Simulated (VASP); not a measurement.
**Ba2CoWO6 with PBEsol + U: from relaxation to properties**

What structure does Ba2CoWO6 take at this level, and what are its properties? The steps: relaxing cell and atoms (PBEsol + U), second relaxation, single point with fields (PBEsol + U), band structure (PBEsol + U), total and projected DOS (PBEsol + U), vibrations at Γ (PBEsol + U), optical spectrum (PBEsol + U), core-level energies (PBEsol + U) and bands along the symmetry lines (PBEsol + U + SOC). The start is a cell from a database of measured crystal structures.

Method: PBEsol, DFT+U (Co d 4 eV), spin-polarised from a ferromagnetic start (one magnetic atom a cell); plane waves and PAW (Ba_sv, Co, W, O), in the first sound run; inputs show where later runs differ, in VASP 6.6.1.

**What experiment says.**

For Ba2CoWO6, cubic double perovskite, rock-salt ordered (powder from earlier report, 2 K), “Growth of Ba2CoWO6 Single Crystals and their Magnetic, Thermodynamic and Electronic Properties” (2024, arxiv:2408.08680) quotes earlier work: moment of Co (ordered moment per Co) 2 μB [literature value cited from earlier neutron work; total moment including orbital part].

**1. Set-up**

Before any relaxation, the start is as follows. It takes space group Fm-3m (No. 225, cubic). Conventional cell: a = 8.108 Å, b = 8.108 Å, c = 8.108 Å, α = 90.00°, β = 90.00°, γ = 90.00°. Nearest to Ba lie 12 O at 2.87 Å. Nearest to Co lie 6 O at 2.13 Å. W has 6 O at 1.93 Å nearest. Nearest to O lie 1 W at 1.93 Å and 1 Co at 2.13 Å and 4 Ba at 2.87 Å. Farther neighbours and most contacts between anions are not listed.

As a file:

```cif
data_structure
_symmetry_space_group_name_H-M 'P 1'
_symmetry_Int_Tables_number 1
_cell_length_a 5.7332
_cell_length_b 5.7332
_cell_length_c 5.7332
_cell_angle_alpha 60.000
_cell_angle_beta 60.000
_cell_angle_gamma 60.000
_cell_volume 133.25
loop_
_atom_site_label
_atom_site_type_symbol
_atom_site_fract_x
_atom_site_fract_y
_atom_site_fract_z
_atom_site_occupancy
Ba1 Ba 0.25000 0.25000 0.25000 1
Ba2 Ba 0.75000 0.75000 0.75000 1
Co3 Co 0.00000 0.00000 0.00000 1
W4 W 0.50000 0.50000 0.50000 1
O5 O 0.73750 0.26250 0.26250 1
O6 O 0.26250 0.73750 0.26250 1
O7 O 0.26250 0.73750 0.73750 1
O8 O 0.73750 0.26250 0.73750 1
O9 O 0.26250 0.26250 0.73750 1
O10 O 0.73750 0.73750 0.26250 1
```

**2. Relaxing cell and atoms (PBEsol + U)**

The start need not lie at this functional's minimum. ISIF = 3 frees volume, shape and positions, and EDIFFG sets the threshold on forces and stress at which the search stops. PBEsol restores the gradient expansion of exchange and is tuned for the cells of solids. A Hubbard U penalises fractional filling of the localised shell, which semilocal functionals favour.

The input, INCAR:

```
SYSTEM = Ba2CoWO6
PREC = Accurate
ENCUT = 520
EDIFF = 1E-06
NELM = 100
ISMEAR = 0
SIGMA = 0.05
LREAL = .FALSE.
ALGO = Normal
GGA = PS
NBANDS = 50
ISPIN = 2
MAGMOM = 0 0 2 0 0 0 0 0 0 0
LDAU = .TRUE.
LDAUTYPE = 2
LDAUL = -1 2 -1 -1
LDAUU = 0 4 0 0
LDAUJ = 0 0 0 0
LDAUPRINT = 1
LASPH = .TRUE.
LMAXMIX = 4
LORBIT = 11
LWAVE = .FALSE.
LCHARG = .FALSE.
KPAR = 8
IBRION = 2
NSW = 60
ISIF = 3
EDIFFG = -0.01
```

The input, POSCAR:

```
Ba2CoWO6
1.0
    0.0000000000      4.0539950000      4.0539950000
    4.0539950000      0.0000000000      4.0539950000
    4.0539950000      4.0539950000      0.0000000000
Ba Co W O
2 1 1 6
Direct
    0.2500000000      0.2500000000      0.2500000000
    0.7500000000      0.7500000000      0.7500000000
    0.0000000000      0.0000000000      0.0000000000
    0.5000000000      0.5000000000      0.5000000000
    0.7375000000      0.2625000000      0.2625000000
    0.2625000000      0.7375000000      0.2625000000
    0.2625000000      0.7375000000      0.7375000000
    0.7375000000      0.2625000000      0.7375000000
    0.2625000000      0.2625000000      0.7375000000
    0.7375000000      0.7375000000      0.2625000000
```

The input, KPOINTS:

```
Automatic mesh
0
Gamma
5 5 5
0 0 0
```

The projector-augmented-wave data sets are Ba_sv, Co, W and O (PBE family, release 64).

Started as:

```bash
$ mpirun -np 8 vasp_std
```

The log of the run:

```text
[banner, memory and clock lines left out]
running    8 mpi-ranks, on    1 nodes
 distrk:  each k-point on    1 cores,    8 groups
 distr:  one band on    1 cores,    1 groups

 POSCAR found type information on POSCAR BaCoW O
 POSCAR found :  4 types and      10 ions
|                                                                             |
|           W    W    AA    RRRRR   N    N  II  N    N   GGGG   !!!           |
|           W    W   A  A   R    R  NN   N  II  NN   N  G    G  !!!           |
|           W    W  A    A  R    R  N N  N  II  N N  N  G       !!!           |
|           W WW W  AAAAAA  RRRRR   N  N N  II  N  N N  G  GGG   !            |
|           WW  WW  A    A  R   R   N   NN  II  N   NN  G    G                |
|           W    W  A    A  R    R  N    N  II  N    N   GGGG   !!!           |
|                                                                             |
|     For optimal performance we recommend to set                             |
|       NCORE = 2 up to number-of-cores-per-socket                            |
|     NCORE specifies how many cores store one orbital (NPAR=cpu/NCORE).      |
|     This setting can greatly improve the performance of VASP for DFT.       |
|     The default, NCORE=1 might be grossly inefficient on modern             |
|     multi-core architectures or massively parallel machines. Do your        |
|     Unfortunately you need to use the default for GW and RPA                |
|     calculations (for HF NCORE is supported but not extensively tested      |
|     yet).                                                                   |
|                                                                             |

|                                                                             |
|               ----> ADVICE to this user running VASP <----                  |
|                                                                             |
|     You enforced a specific xc type in the INCAR file but a different       |
|     [... a line on the potential file left out ...]
|     I HOPE YOU KNOW WHAT YOU ARE DOING!                                     |
|                                                                             |

 LDA part: xc-table for (Slater+PW92), standard interpolation
 POSCAR, INCAR and KPOINTS ok, starting setup
 FFT: planning ... GRIDC
 FFT: planning ... GRID_SOFT
 FFT: planning ... GRID
 WAVECAR not read
 entering main loop
       N       E                     dE             d eps       ncg     rms          rms(c)
DAV:   1     0.630627483245E+03    0.63063E+03   -0.33598E+04  2000   0.140E+03
DAV:   2    -0.179182884054E+02   -0.64855E+03   -0.60120E+03  2234   0.366E+02
DAV:   3    -0.886400440699E+02   -0.70722E+02   -0.68723E+02  2416   0.135E+02
DAV:   4    -0.918607441131E+02   -0.32207E+01   -0.31999E+01  2880   0.263E+01
DAV:   5    -0.919495488838E+02   -0.88805E-01   -0.88730E-01  2814   0.398E+00    0.595E+01
DAV:   6    -0.802083709224E+02    0.11741E+02   -0.99825E+01  2698   0.620E+01    0.373E+01
DAV:   7    -0.790849731527E+02    0.11234E+01   -0.31052E+01  2650   0.732E+01    0.239E+01
DAV:   8    -0.783277386503E+02    0.75723E+00   -0.24580E+01  2912   0.265E+01    0.134E+01
DAV:   9    -0.781987546975E+02    0.12898E+00   -0.20862E+00  2864   0.705E+00    0.270E+00
DAV:  10    -0.782178797391E+02   -0.19125E-01   -0.12945E-01  2492   0.235E+00    0.906E-01
DAV:  11    -0.782187135559E+02   -0.83382E-03   -0.13313E-02  2968   0.129E+00    0.459E-01
DAV:  12    -0.782201086662E+02   -0.13951E-02   -0.40862E-03  2894   0.509E-01    0.275E-01
DAV:  13    -0.782200592017E+02    0.49464E-04   -0.11875E-03  2952   0.370E-01    0.110E-01
DAV:  14    -0.782201199118E+02   -0.60710E-04   -0.34844E-04  2936   0.142E-01    0.287E-02
DAV:  15    -0.782201247718E+02   -0.48600E-05   -0.49693E-05  2696   0.424E-02    0.178E-02
DAV:  16    -0.782201260875E+02   -0.13157E-05   -0.60536E-06  2616   0.197E-02    0.686E-03
DAV:  17    -0.782201264700E+02   -0.38244E-06   -0.63394E-07  1448   0.746E-03
   1 F= -.78220126E+02 E0= -.78214091E+02  d E =-.782201E+02  mag=     3.0000
 curvature:   0.00 expect dE= 0.000E+00 dE for cont linesearch  0.000E+00
 trial: gam= 0.00000 g(F)=  0.106E+00 g(S)=  0.378E-02 ort = 0.000E+00 (trialstep = 0.100E+01)
 search vector abs. value=  0.110E+00
 bond charge predicted
       N       E                     dE             d eps       ncg     rms          rms(c)
DAV:   1    -0.782376265904E+02   -0.17501E-01   -0.29097E+01  2000   0.248E+01    0.241E+00
DAV:   2    -0.782616168334E+02   -0.23990E-01   -0.83617E-01  2776   0.507E+00    0.330E+00
DAV:   3    -0.782572296552E+02    0.43872E-02   -0.22910E-02  2690   0.165E+00    0.263E+00
DAV:   4    -0.782545034174E+02    0.27262E-02   -0.53671E-03  3192   0.764E-01    0.193E+00
DAV:   5    -0.782536667279E+02    0.83669E-03   -0.65119E-03  2818   0.595E-01    0.227E-01
DAV:   6    -0.782534513090E+02    0.21542E-03   -0.20352E-03  2754   0.623E-01    0.107E-01
DAV:   7    -0.782534604718E+02   -0.91628E-05   -0.34601E-04  2648   0.136E-01    0.503E-02
DAV:   8    -0.782534475693E+02    0.12903E-04   -0.56707E-05  2846   0.425E-02    0.263E-02
DAV:   9    -0.782534449887E+02    0.25806E-05   -0.22376E-05  2662   0.301E-02    0.115E-02
DAV:  10    -0.782534441064E+02    0.88235E-06   -0.91933E-06  2416   0.146E-02
   2 F= -.78253444E+02 E0= -.78247468E+02  d E =-.333176E-01  mag=     3.0000
[...]
3 F= -.78259290E+02 E0= -.78253294E+02  d E =-.391633E-01  mag=     3.0000
[...]
4 F= -.78260636E+02 E0= -.78254690E+02  d E =-.134592E-02  mag=     3.0000
 trial-energy change:   -0.001346  1 .order   -0.001112   -0.036482    0.034258
 step:   0.4914(harm=  0.4867)  dis= 0.00343  next Energy=   -78.268820 (dE=-0.953E-02)
 bond charge predicted
       N       E                     dE             d eps       ncg     rms          rms(c)
DAV:   1    -0.783287913588E+02   -0.68156E-01   -0.17981E+00  2216   0.805E+00    0.194E+00
DAV:   2    -0.782789295785E+02    0.49862E-01   -0.23191E-01  2840   0.388E+00    0.153E+00
DAV:   3    -0.782709432072E+02    0.79864E-02   -0.36203E-02  3058   0.230E+00    0.600E-01
DAV:   4    -0.782689754490E+02    0.19678E-02   -0.87712E-03  2888   0.115E+00    0.371E-01
DAV:   5    -0.782688716723E+02    0.10378E-03   -0.11832E-03  2738   0.179E-01    0.129E-01
DAV:   6    -0.782688415071E+02    0.30165E-04   -0.36111E-04  2928   0.233E-01    0.495E-02
DAV:   7    -0.782688524862E+02   -0.10979E-04   -0.64489E-05  3412   0.902E-02    0.248E-02
DAV:   8    -0.782688531748E+02   -0.68869E-06   -0.12624E-05  2890   0.202E-02    0.111E-02
DAV:   9    -0.782688526425E+02    0.53232E-06   -0.19294E-06  1758   0.154E-02
   5 F= -.78268853E+02 E0= -.78262882E+02  d E =-.956285E-02  mag=     3.0000
 curvature:  -0.33 expect dE=-0.837E-05 dE for cont linesearch -0.664E-06
 trial: gam=-0.00556 g(F)=  0.254E-04 g(S)=  0.995E-07 ort =-0.325E-03 (trialstep = 0.853E+00)
 search vector abs. value=  0.307E-04
 reached required accuracy - stopping structural energy minimisation
```

The job ended after 4.1 min (8 MPI ranks of Intel Xeon Platinum 8259CL at 2.50GHz (Skylake/Cascade Lake), shared host; peak memory 4.2 GiB; 33 min of CPU time).

Lines that name or quote the potential files are left out of all logs, and their timing lines are given in words.

(Continued in part 2 of 9.)

[Lines on the potential files, build, host, timing and source positions are cut from VASP's logs without a mark.]

[Logs are printed without paths, hosts, clocks, repeated set-up lines and the standing remarks that a program may print on its own settings, such as how far it seeks lower states.]

[Hosts, paths, dates, database ids (printed as entryN), source tags and the programs' standing remarks are cut or masked in the printed files.]

[A measured line is paired with the nearest computed mode of its activity, which favours agreement.]

[In band tables of VASP the shares of atoms and orbitals are scaled to a sum of 1 inside the atoms' spheres.]
